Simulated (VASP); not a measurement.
# Settings for CuF₂: vacuum levels of a slab or layer

CuF₂, sheet, 3 atoms in the cell. R2SCAN; PAW potentials Cu, F (PBE set). VASP 6.6.1.

Wanted: face levels within 0.03 eV; gap on the mesh within 0.02 eV; energy within 2 meV/atom.

Dipole correction: yes; Starting cell: layer relaxed first with the same functional.

Face levels: vacuum level at each face, counted from the Fermi level.

POSCAR of the starting run:
```
CuF2
1.0
    3.7134391648      0.0000000000      0.0000000000
    0.0000000000      3.7134391648      0.0000000000
    0.0000000000      0.0000000000     15.0000000000
Cu F
1 2
Direct
    0.0000000000      0.0000000000      0.5000000000
    0.0000000000      0.5000000000      0.5000000000
    0.5000000000      0.0000000000      0.5000000000
```

The series start from vacuum (Å): 15; correction: LDIPOL, IDIPOL 3, DIPOL, AMIN 0.01; k spacing (1/Å): 0.25; Smearing SIGMA (eV): 0.05; Cutoff ENCUT (eV): 525; SCF threshold EDIFF (eV): 1e-6; PREC: Accurate; ALGO: Normal. Each series keeps the choices made before it, and each single choice may use up half of a tolerance.

## Vacuum (Å)

| Vacuum (Å) | Face levels, largest deviation (eV) | Gap on the mesh (eV) | Energy less reference (meV/atom) | SCF iterations | Time (s) |
|---|---|---|---|---|---|
| 5 | 0.052 | 0.000 | 1.7 | 21 | 30 |
| 7 | 0.010 | 0.000 | -0.1 | 27 | 48 |
| 9 | 0.004 | 0.000 | 0.0 | 26 | 53 |
| 12 | 0.001 | 0.000 | 0.0 | 29 | 86 |
| 15 | 0.001 | 0.000 | 0.0 | 49 | 128 |
| 20 | 0.000 | 0.000 | 0.0 | 53 | 224 |
| 25 (reference) | 0.000 | 0.000 | 0.0 | 90 | 340 |

Chosen: 7, the loosest value from which every tighter one stays within half of the tolerance.

## Correction

| Correction | Face levels, largest deviation (eV) | Gap on the mesh (eV) | Energy less reference (meV/atom) | SCF iterations | Time (s) |
|---|---|---|---|---|---|
| LDIPOL, IDIPOL 3, DIPOL, AMIN 0.01 | 0.000 | 0.000 | 0.0 | 27 | 48 |
| LDIPOL, default AMIN | 0.000 | 0.000 | 0.0 | 27 | 28 |
| LDIPOL, no DIPOL | 0.012 | 0.000 | 0.0 | 27 | 29 |
| IDIPOL 3 alone (energy only) | 0.015 | 0.000 | 0.0 | 27 | 31 |
| kernel truncation, coarsened | 0.099 | 0.000 | 0.1 | 26 | 36 |
| kernel truncation, full padding | 0.005 | 0.000 | 0.0 | 26 | 41 |

Chosen: LDIPOL, default AMIN, the fastest of those that stay within half of the tolerance.

## k spacing (1/Å)

| k spacing (1/Å) | Face levels, largest deviation (eV) | Gap on the mesh (eV) | Energy less reference (meV/atom) | SCF iterations | Time (s) |
|---|---|---|---|---|---|
| 0.8 | 0.324 | 0.000 | -28.0 | 26 | 13 |
| 0.55 | 0.244 | 0.000 | 0.4 | 27 | 28 |
| 0.35 | 0.141 | 0.000 | -2.6 | 27 | 30 |
| 0.25 | 0.045 | 0.000 | 1.1 | 27 | 28 |
| 0.18 | 0.021 | 0.000 | 0.8 | 27 | 44 |
| 0.13 (reference) | 0.000 | 0.000 | 0.0 | 27 | 60 |

Chosen: 0.13; the next looser run is off by more than half of the tolerance, so convergence isn't shown beyond this value.

## Smearing SIGMA (eV)

| Smearing SIGMA (eV) | Face levels, largest deviation (eV) | Gap on the mesh (eV) | Energy less reference (meV/atom) | SCF iterations | Time (s) |
|---|---|---|---|---|---|
| 0.2 | 0.074 | 0.000 | 0.4 | 27 | 62 |
| 0.1 | 0.053 | 0.000 | 0.1 | 27 | 62 |
| 0.05 | 0.026 | 0.000 | 0.0 | 27 | 60 |
| 0.02 (reference) | 0.000 | 0.000 | 0.0 | 27 | 61 |

Chosen: 0.02; the next looser run is off by more than half of the tolerance, so convergence isn't shown beyond this value.

## Cutoff ENCUT (eV)

| Cutoff ENCUT (eV) | Face levels, largest deviation (eV) | Gap on the mesh (eV) | Energy less reference (meV/atom) | SCF iterations | Time (s) |
|---|---|---|---|---|---|
| 320 | 0.042 | 0.000 | -72.3 | 25 | 28 |
| 400 | 0.017 | 0.000 | -9.4 | 26 | 32 |
| 460 | 0.009 | 0.000 | 1.4 | 27 | 53 |
| 525 | 0.007 | 0.000 | 3.6 | 27 | 61 |
| 600 | 0.013 | 0.000 | 2.1 | 27 | 71 |
| 725 (reference) | 0.000 | 0.000 | 0.0 | 26 | 85 |

Chosen: 725; the next looser run is off by more than half of the tolerance, so convergence isn't shown beyond this value.

## SCF threshold EDIFF (eV)

| SCF threshold EDIFF (eV) | Face levels, largest deviation (eV) | Gap on the mesh (eV) | Energy less reference (meV/atom) | SCF iterations | Time (s) |
|---|---|---|---|---|---|
| 0.001 | 0.013 | 0.000 | 0.3 | 17 | 60 |
| 0.0001 | 0.008 | 0.000 | 0.0 | 20 | 74 |
| 1e-5 | 0.012 | 0.000 | 0.0 | 22 | 83 |
| 1e-6 | 0.000 | 0.000 | 0.0 | 26 | 85 |
| 1e-7 (reference) | 0.000 | 0.000 | 0.0 | 27 | 91 |

Chosen: 0.001.

## PREC

| PREC | Face levels, largest deviation (eV) | Gap on the mesh (eV) | Energy less reference (meV/atom) | SCF iterations | Time (s) |
|---|---|---|---|---|---|
| Accurate | 0.000 | 0.000 | 0.0 | 17 | 60 |
| Normal | 0.010 | 0.000 | 0.6 | 17 | 24 |

Chosen: Normal.

## ALGO

| ALGO | Face levels, largest deviation (eV) | Gap on the mesh (eV) | Energy less reference (meV/atom) | SCF iterations | Time (s) |
|---|---|---|---|---|---|
| Normal | 0.000 | 0.000 | 0.0 | 17 | 24 |
| Fast | 0.014 | 0.000 | -0.4 | 22 | 34 |
| All | 0.038 | 0.000 | -0.3 | 14 | 23 |

Chosen: Normal; no other choice that stays within half of the tolerance saves 30 % of the time.

The choices weren't compared together with a run at all the tightest settings, so their joint error isn't shown.

## The input

INCAR:
```
PREC = Normal
ENCUT = 725
EDIFF = 0.001
ISMEAR = 0
SIGMA = 0.02
LREAL = F
LASPH = T
ALGO = Normal
NELM = 120
LWAVE = F
LCHARG = F
METAGGA = R2SCAN
LMIXTAU = T
KPAR = 4
LVHAR = T
LVACPOTAV = T
LDIPOL = T
IDIPOL = 3
DIPOL = 0.5 0.5 0.5
```

KPOINTS:
```
Automatic mesh
0
Gamma
  14 14 1
  0 0 0
```

POSCAR:
```
CuF2
1.0
    3.7134391648      0.0000000000      0.0000000000
    0.0000000000      3.7134391648      0.0000000000
    0.0000000000      0.0000000000      7.0000000000
Cu F
1 2
Direct
    0.0000000000      0.0000000000      0.5000000000
    0.0000000000      0.5000000000      0.5000000000
    0.5000000000      0.0000000000      0.5000000000
```

Commands:
```
cat potpaw_PBE.64/Cu/POTCAR potpaw_PBE.64/F/POTCAR > POTCAR
mpirun -np 4 vasp_std > vasp.out
```

Limits: Copper(II) carries a moment, and this run has no spin; at EDIFF = 0.001 other algorithms or programs end up to 1.3 times the tolerance apart, so this threshold passes by luck, and a tighter one is safer.

The chosen input took VASP 6.6.1 24 s on 4 cores (Intel Xeon Platinum 8488C (Sapphire Rapids)), a shared host.

## An input that fails: vacuum far too thin (2.5 A)

It ran out of time.

Vacuum (Å): 15 becomes 2.5.

Changes against the starting input:
```
(POSCAR)
-    0.0000000000      0.0000000000     15.0000000000
+    0.0000000000      0.0000000000      2.5000000000
```
